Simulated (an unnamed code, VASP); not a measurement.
# SnO2 (Cassiterite): VASP beside the unnamed code, part 2 of 2

One calculation is typed for both programs; each brings its own data sets and cutoff. How far apart do they land?

VASP 6.6.1 and the unnamed code.

So far: The starting structure; VASP: zone-centre phonons, LDA.

### Step 3. The unnamed code: zone-centre phonons, LDA

Level of this step: the unnamed code beside VASP: Kohn-Sham DFT, plane waves, LDA (unnamed code).

The unnamed code runs on its default PAW (the set named soft_2) files.

The same cell, functional (in two slightly different forms), mesh and smearing now go to the unnamed code, which takes its cutoff from its data sets.

input.yaml reads:

```yaml
crystal:
  lattice:
    - [4.738, 0.0, 0.0]
    - [0.0, 4.738, 0.0]
    - [0.0, 0.0, 3.1865]
  atoms:
    - { symbol: Sn, position: [0.5, 0.5, 0.5] }
    - { symbol: Sn, position: [0.0, 0.0, 0.0] }
    - { symbol: O, position: [0.8059365171, 0.1940634829, 0.5] }
    - { symbol: O, position: [0.6940634829, 0.6940634829, 0.0] }
    - { symbol: O, position: [0.1940634829, 0.8059365171, 0.5] }
    - { symbol: O, position: [0.3059365171, 0.3059365171, 0.0] }
hamiltonian:
  xc: lda
  pseudopotentials: { kind: paw }
kpoints:
  mp_grid: { grid: [6, 6, 6] }
scf:
  occupations: { method: gaussian, width: 0.03 }
phonons:
  method: dfpt
  qpoints: [[0, 0, 0]]
```

Launch:

```
dft run input.yaml --threads 4 --pin off --max-ram 9216MiB --backend cpu --events-out ev --progress --plain --runs-dir out
```

Numbers of over 12 decimals in the logs are rounded to 6 here.

The program printed:

```text
zone centre: on kpoints.mp_grid the ground state, and the responses unless they are solved on pairs of k-points, stand on 80 of the mesh's 216 k-points, reduced under 2 symmetry operations, with k and −k counted as one. Each operation leaves every solved displacement unchanged or reverses it
Engine: dft, aarch64-unknown-linux-gnu
Pseudopotentials: kind: paw
Pseudopotential: Sn, paw, valence charge 14, recommended cutoff 420 eV (normal), Sn.paw
Pseudopotential: O, paw, valence charge 6, recommended cutoff 420 eV (normal), O.paw
Functional definition: SPW92
  exchange = slater_x
  correlation = pw_c
Crystal: 6 atoms, lattice volume = 71.533 Å³
Basis set: ecut = 420 eV, 1411 PW (Γ), exchange–correlation on 64×64×48 points (8 copies of the dense FFT grid, shifted against one another)
Bands: 32, of which v1, the nominal top of the filled ones, is band 26 counted from 1 (25 counted from 0)
Symmetry: 16 space group operations
k-points: 80 of 216 (irreducible under 2 space group operations, time reversal used)
Non-local potential: Sn, projectors of the file, l = 0: 2, l = 1: 2, l = 2: 2, l = 3: 2
Non-local potential: O, projectors of the file, l = 0: 2, l = 1: 2, l = 2: 1
PAW form: soft (Blöchl's): semilocal exchange-correlation on the pseudo side does not see the compensation charge
PAW frozen core: Sn, regenerated for the run's functional, and the local potential with it (the file was generated under x = pbe(κ = 0.804, μ = 0.219515), c = pbe(β = 0.066725))
PAW frozen core: O, regenerated for the run's functional, and the local potential with it (the file was generated under x = pbe(κ = 0.804, μ = 0.219515), c = pbe(β = 0.066725))
PAW one-centre angular grid: Sn, 590 points (default); XC on 64 Gauss nodes
PAW one-centre angular grid: O, 110 points (default); XC on 64 Gauss nodes
Initial density: superposition of atomic densities (neutral atoms: chi_scale 0, normalization atom), corrected by the library's trained network
Initial wavefunctions: pseudopotential atomic-orbital guess
Functional: x = slater, c = lda
SCF iter   1: F=—  HF=-13980.424752 eV  |F-HF|=—  |Δ(HF+E_count)|=         —  Δρ=1.88e-2  dr2=2.12e-1  ethr=1.77e-3  ⟨swp⟩=6.3  Hψ=11368  notcnv=0  defer=2
preconditioner: auto → Resta (q_TF=auto, 2.587 Å⁻¹)  ε∞=3.7  [insulator: Δε(μ)=0.938 eV  Ē_g=19.406 eV  σ=0.030 eV  W_gap=1.00  n_scr=18 (ndim 8)  ℏωp=31.7 eV  f_vac=0.027  D(μ)=0.00/eV (n_scr^D=0)  ε∞_Penn≈3.7]
SCF iter   2: F=—  HF=-13980.363347 eV  |F-HF|=—  |Δ(HF+E_count)|=   6.14e-2  Δρ=4.92e-3  dr2=6.85e-3  ethr=4.08e-4  ⟨swp⟩=2.4  Hψ=4440  notcnv=0  defer=142
SCF iter   3: F=—  HF=-13980.360960 eV  |F-HF|=—  |Δ(HF+E_count)|=   2.39e-3  Δρ=2.11e-3  dr2=1.72e-3  ethr=1.32e-5  ⟨swp⟩=2.0  Hψ=4755  notcnv=0  defer=142
SCF iter   4: F=—  HF=-13980.360399 eV  |F-HF|=—  |Δ(HF+E_count)|=   5.60e-4  Δρ=3.80e-4  dr2=6.83e-5  ethr=3.31e-6  ⟨swp⟩=2.0  Hψ=4307  notcnv=0  defer=142
SCF iter   5: F=—  HF=-13980.360395 eV  |F-HF|=—  |Δ(HF+E_count)|=   4.00e-6  Δρ=7.18e-5  dr2=2.78e-6  ethr=1.31e-7  ⟨swp⟩=1.0  Hψ=2418  notcnv=0  defer=142
SCF iter   6: F=—  HF=-13980.360395 eV  |F-HF|=—  |Δ(HF+E_count)|=   7.80e-8  Δρ=8.36e-6  dr2=6.85e-8  ethr=5.35e-9  ⟨swp⟩=2.5  Hψ=3588  notcnv=0  defer=142
SCF iter   7: F=—  HF=-13980.360395 eV  |F-HF|=—  |Δ(HF+E_count)|=   1.38e-8  Δρ=1.55e-6  dr2=1.76e-9  ethr=1.32e-10  ⟨swp⟩=2.7  Hψ=4916  notcnv=0  defer=142
SCF iter   8: F=—  HF=-13980.360395 eV  |F-HF|=—  |Δ(HF+E_count)|=  2.98e-10  Δρ=3.32e-7  dr2=7.69e-11  ethr=3.38e-12  ⟨swp⟩=2.3  Hψ=3712  notcnv=0  defer=142
SCF iter   9: F=-13980.360395 eV  HF=-13980.360395 eV  |F-HF|=0.00e0  |Δ(HF+E_count)|=  7.28e-12  Δρ=4.90e-8  dr2=1.48e-12  ethr=1.00e-12  ⟨swp⟩=11.1  Hψ=13531  notcnv=0
SCF 1 converged in 9 iterations: F = -13980.360395 eV  dr2 = 1.48e-12
  greatest PAW one-centre occupation: 0.998 electrons in one spin orbital (limit 2), on the Sn atom at site 0 (counted from 0), in its partial waves of l = 2
DFPT response loops at Γ: preconditioner auto → Resta (q_TF=auto, 2.587 Å⁻¹)  ε∞=7.4 (no band partly filled); β = 1.00, the filter's whole step (`scf.mixing.beta` (0.50) is not read by the response loops at its default; to damp them type it under 1.00, their step now; it binds the ground state too); Broyden in place of MSR1
SCF converged after 9 iterations
Free energy (F): -13980.360395 eV
Harris-Foulkes:  -13980.360395 eV  (|F-HF|=0.00e0)
Internal energy: -13980.360395 eV  (E = F + TS)
E sigma→0 (E₀):  -13980.360395 eV
Fermi energy:    9.718530 eV
--- Per-component energies (eV) ---
  E_band       = -131.513421
  E_kinetic    = 1080.956825
  E_local      = -2864.256157  (includes V_loc(G=0)·N_el)
  E_nonlocal   = 150.960577
  E_hartree    = 1479.864081
  E_xc         = -1041.910137
  E_vxc        = -564.310698  (∫ρ·V_xc dr)
  E_paw        = -8602.612075  (= ΣΔE_a)
  E_vpaw       = -894.602351  (= ΣTr[D̂ρ^β])
  E_aug_tail   = 0.010188  (compensation charges beyond the density's cutoff)
  E_ewald      = -4184.611180
  E_core_change = 1.237482  (= ΣΔE_core)
  E_smearing   = -0.000000  (= −TS)
  E_closure    = 0.000000  (closes the sum)
  Σ components = -13980.360395   (vs F -13980.360395, Δ=0.00e0)
--- Band table (eV; the first three rows and the last of 80) ---
  k-point 0: bands = [... 22 lower, 7.8986, 8.3612, 8.3612, 9.1641, 10.2730, 15.1090, 15.2582, 15.2582, ... 2 higher]
  k-point 1: bands = [... 22 lower, 6.9666, 8.3805, 8.3805, 8.9265, 11.7685, 15.6089, 16.3500, 16.3500, ... 2 higher]
  k-point 2: bands = [... 22 lower, 6.6815, 8.1483, 8.1483, 8.2880, 13.7798, 15.8897, 17.7277, 18.3340, ... 2 higher]
  k-point 79: bands = [... 22 lower, 8.1812, 8.1812, 8.3167, 8.3167, 13.8040, 13.8040, 17.8016, 17.8016, ... 2 higher]
--- Phonons (Γ-DFPT): 4 representative perturbations + reference, on 80 of 216 k-points (Σ response iterations 12) ---
  k mesh reduced under 2 symmetry operations, with k and −k counted as one. Each operation leaves every solved displacement unchanged or reverses it
  ASR residual: 2.858e-5 → 0.000e0 eV/Å²; symmetrization residual: 2.470e-6 eV/Å²
  ASR residual per site (eV/Å²): 2.86e-5 2.86e-5 2.64e-5 2.64e-5 2.64e-5 2.64e-5
  Γ frequencies (cm⁻¹): 0.00 0.00 0.00 108.14 145.79 225.06 225.06 278.02 278.02 347.42 457.45 463.00 463.00 554.35 590.05 590.05 619.46 747.78
  non-analytic LO–TO correction: not included (Born effective charges unavailable; polar crystals: no LO–TO splitting at Γ)
--- Phonons (arbitrary-q DFPT): 1 explicit q-point ---
  q = [0, 0, 0] (of the zone-centre solve; hermiticity 2.07e-7, symmetrization 9.36e-14): -0.00 -0.00 -0.00 108.14 145.79 225.06 225.06 278.02 278.02 347.42 457.45 463.00 463.00 554.35 590.05 590.05 619.46 747.78
  sum rule: each row above includes the acoustic sum rule's correction from the zone centre's row sums; it moved no ω² by more than (0.72 cm⁻¹)²
```

It took 26 s on 4 threads of Arm Neoverse V1, shared host; peak memory 0.88 GiB.

### Step 4. Comparison

Known differences besides the PAW data sets themselves: the two LDA forms differ slightly; the cutoff is 420 eV in the unnamed code and 520 eV in VASP; the unnamed code makes its cores anew for this functional, VASP keeps those of its LDA data sets; VASP uses finite displacements, the unnamed code perturbation theory. Total energies have different zeros and are not compared.

The two programs side by side:

```csv
quantity,unnamed code,VASP,difference
mode 4 (cm⁻¹),108.1,101.3,+6.73 %
mode 5 (cm⁻¹),145.8,146.6,-0.56 %
mode 6 to 7 (cm⁻¹),225.1,224.1,+0.42 %
mode 8 to 9 (cm⁻¹),278.0,280.1,-0.73 %
mode 10 (cm⁻¹),347.4,347.2,+0.07 %
mode 11 (cm⁻¹),457.4,464.6,-1.55 %
mode 12 to 13 (cm⁻¹),463.0,467.6,-0.99 %
mode 14 (cm⁻¹),554.4,560.6,-1.12 %
mode 15 to 16 (cm⁻¹),590.0,599.0,-1.50 %
mode 17 (cm⁻¹),619.5,626.0,-1.05 %
mode 18 (cm⁻¹),747.8,753.3,-0.74 %
```

### Step 5. The unnamed code: relaxation of cell and atoms, r2SCAN

The relaxed volume is the usual yardstick between codes: its relative difference is about their pressure difference at one cell divided by the bulk modulus. The cell compared in this pair holds 72.87 Å³, against 71.53 Å³ for the pair before.

The cell comes out of the VASP series on this material, whose earlier steps may have relaxed, scaled or displaced it; both programs get it as it stands.

input.yaml reads:

```yaml
crystal:
  lattice:
    - [4.766272423, 0.0, 0.0]
    - [0.0, 4.766272423, 0.0]
    - [0.0, 0.0, 3.2078208454]
  atoms:
    - { symbol: Sn, position: [0.5, 0.5, 0.5] }
    - { symbol: Sn, position: [0.0, 0.0, 0.0] }
    - { symbol: O, position: [0.8058593341, 0.1941406659, 0.5] }
    - { symbol: O, position: [0.6941406659, 0.6941406659, 0.0] }
    - { symbol: O, position: [0.1941406659, 0.8058593341, 0.5] }
    - { symbol: O, position: [0.3058593341, 0.3058593341, 0.0] }
hamiltonian:
  xc: r2scan
  pseudopotentials: { kind: paw }
kpoints:
  mp_grid: { grid: [6, 6, 6] }
scf:
  occupations: { method: gaussian, width: 0.03 }
relax:
  f_tol: 0.01
  max_steps: 60
  cell: { stress_tol: 0.05 }
output:
  forces: true
  stress: true
```

The program printed:

```text
[...]
Crystal: 6 atoms, lattice volume = 72.873 Å³
Basis set: ecut = 500 eV, 1883 PW (Γ), exchange–correlation on 144×144×96 points (64 copies of the dense FFT grid, shifted against one another)
Bands: 32, of which v1, the nominal top of the filled ones, is band 26 counted from 1 (25 counted from 0)
Symmetry: 16 space group operations
[...]
k-points: 40 of 216
[...]
cell:  # Å, volume = 72.5088 Å³
    - [4.759472, 0, 0.0]
    - [0, 4.759472, 0.0]
    - [0.0, 0.0, 3.200909]
  atoms:
    - { symbol: Sn, position: [0.5, 0.5, 0.5] }
    - { symbol: Sn, position: [0, 0, 0.0] }
    - { symbol: O, position: [0.805859, 0.194141, 0.5] }
    - { symbol: O, position: [0.694141, 0.694141, 0.0] }
    - { symbol: O, position: [0.194141, 0.805859, 0.5] }
    - { symbol: O, position: [0.305859, 0.305859, 0.0] }
[key lines of the parts left out:]
SCF converged after 5 iterations
Free energy (F): -14352.427628 eV
Fermi energy:    9.767629 eV
P = ⅓ Tr σ = 0.0140 GPa (0.140 kbar)
```

Wall time 9.1 s (4 threads); peak memory 0.54 GiB; 34 s of CPU time.

### Step 6. VASP: relaxation of cell and atoms, r2SCAN

The same cell, functional, mesh and smearing now go to VASP, with its own data sets and cutoff.

INCAR reads:

```
SYSTEM = SnO2
PREC = Accurate
ENCUT = 520
EDIFF = 1E-07
NELM = 100
ISMEAR = 0
SIGMA = 0.03
LREAL = .FALSE.
ALGO = Normal
METAGGA = R2SCAN
LASPH = .TRUE.
NBANDS = 32
LORBIT = 11
LWAVE = .FALSE.
LCHARG = .FALSE.
KPAR = 8
IBRION = 2
NSW = 50
ISIF = 3
EDIFFG = -0.002
```

POSCAR reads:

```
SnO2
1.0
    4.7662724230      0.0000000000      0.0000000000
    0.0000000000      4.7662724230      0.0000000000
    0.0000000000      0.0000000000      3.2078208454
Sn O
2 4
Direct
    0.5000000000      0.5000000000      0.5000000000
    0.0000000000      0.0000000000      0.0000000000
    0.8058593341      0.1941406659      0.5000000000
    0.6941406659      0.6941406659      0.0000000000
    0.1941406659      0.8058593341      0.5000000000
    0.3058593341      0.3058593341      0.0000000000
```

KPOINTS reads:

```
Automatic mesh
0
Gamma
6 6 6
0 0 0
```

Potentials, in the order of the species: Sn_d and O (PBE family, release 64).

Launch:

```
mpirun -np 8 vasp_std
```

The program printed:

```text
[banner, memory and clock lines left out]
running    8 mpi-ranks, on    1 nodes
[...]
[... a notice as in an earlier step ...]

|                                                                             |
|               ----> ADVICE to this user running VASP <----                  |
|                                                                             |
|     You enforced a specific xc type in the INCAR file but a different       |
|     [... a line on the potential file left out ...]
|     I HOPE YOU KNOW WHAT YOU ARE DOING!                                     |
|                                                                             |

 LDA part: xc-table for (None), standard interpolation
 POSCAR, INCAR and KPOINTS ok, starting setup
[...]
entering main loop
       N       E                     dE             d eps       ncg     rms          rms(c)
DAV:   1     0.599144510378E+03    0.59914E+03   -0.26623E+04  2800   0.258E+03
DAV:   2    -0.654416941857E+01   -0.60569E+03   -0.58019E+03  2904   0.675E+02
DAV:   3    -0.987967137995E+02   -0.92253E+02   -0.91407E+02  2936   0.225E+02
DAV:   4    -0.103258330516E+03   -0.44616E+01   -0.44419E+01  3096   0.540E+01
[...]
DAV:  16    -0.846311624837E+02   -0.32256E-06   -0.13693E-07  2304   0.338E-03    0.231E-03
DAV:  17    -0.846311626604E+02   -0.17674E-06   -0.15870E-07  2120   0.310E-03    0.539E-04
DAV:  18    -0.846311626763E+02   -0.15900E-07   -0.28174E-08  1776   0.121E-03
   1 F= -.84631163E+02 E0= -.84631163E+02  d E =-.846312E+02
[...]
reached required accuracy - stopping structural energy minimisation
```

OUTCAR, selected parts (step 6):

```text
  Total       -0.0045196     -0.0045196     -0.0096830     -0.0000000      0.0000000      0.0000000
  in kB       -0.0993669     -0.0993669     -0.2128883     -0.0000000      0.0000000      0.0000000
  external PRESSURE =      -0.1372074 kB  Pullay stress =       0.0000000 kB

 POSITION                                       TOTAL-FORCE (eV/Angst)
 -----------------------------------------------------------------------------------
      2.38314      2.38314      1.60391         0.000000      0.000000      0.000000
      0.00000      0.00000      0.00000         0.000000      0.000000      0.000000
      3.84095      0.92533      1.60391         0.000405     -0.000405      0.000000
      3.30846      3.30846      0.00000        -0.000405     -0.000405      0.000000
      0.92533      3.84095      1.60391        -0.000405      0.000405     -0.000000
      1.45781      1.45781      0.00000         0.000405      0.000405     -0.000000
 -----------------------------------------------------------------------------------
    total drift:                                0.000000      0.000000      0.000000

  FREE ENERGIE OF THE ION-ELECTRON SYSTEM (eV)
  ---------------------------------------------------
  free  energy   TOTEN  =       -84.6311626763 eV

  energy  without entropy=      -84.6311626763  energy(sigma->0) =      -84.63116268

 reached required accuracy - stopping structural energy minimisation

[... 1 part as in an earlier step ...]

[... 2 further parts left out ...]
[key lines of the parts left out:]
E-fermi :   5.6809
```

The gap is read on the k-mesh alone, so it is an upper bound where the band edges lie off the mesh. The run keeps the 16 symmetry operations of its start, so it cannot find a distortion of lower symmetry.

### Step 7. Comparison

What differs besides the data sets and the points named for the pairs above, as far as they apply: VASP keeps PBE cores, the unnamed code makes them for the functional; both relaxations stop at a tolerance, which leaves soft axes loose, and VASP keeps its plane-wave basis; the cutoff is 500 eV in the unnamed code and 520 eV in VASP; the unnamed code adds a Pulay correction to the stress that steers its cell, VASP none. Total energies have different zeros and are not compared.

Compared:

```csv
quantity,unnamed code,VASP,difference
volume (Å³),72.51,72.87,-0.50 %
"edge a after relaxation, in the typed setting (Å)",4.760,4.766,-0.14 %
"edge c after relaxation, in the typed setting (Å)",3.201,3.208,-0.22 %
```

The walks stopped with 0.01 GPa left in the unnamed code and -0.01 GPa in VASP; each walk ends within a tolerance, so the volume difference is uncertain by about these residues over the bulk modulus, most in soft cells.

### Step 8. Results

- difference in mode 4 (zone-centre phonons, LDA): 6.7 %
- difference in volume (relaxation of cell and atoms, r2SCAN): -0.50 %

What this shows: The difference in mode 4 is 6.7 % (zone-centre phonons, LDA), beyond the 3 % picked in this series as the mark of a large difference. 1 further run on this material is not shown. How closely two codes agree says nothing of how well the functional describes the real material.

[Lines on the potential files, build, host, timing and source positions are cut from VASP's logs without a mark.]

[Logs are printed without paths, hosts, clocks, repeated set-up lines and the standing remarks that a program may print on its own settings, such as how far it seeks lower states.]

[Hosts, paths, dates, database ids (printed as entryN), source tags and the programs' standing remarks are cut or masked in the printed files.]
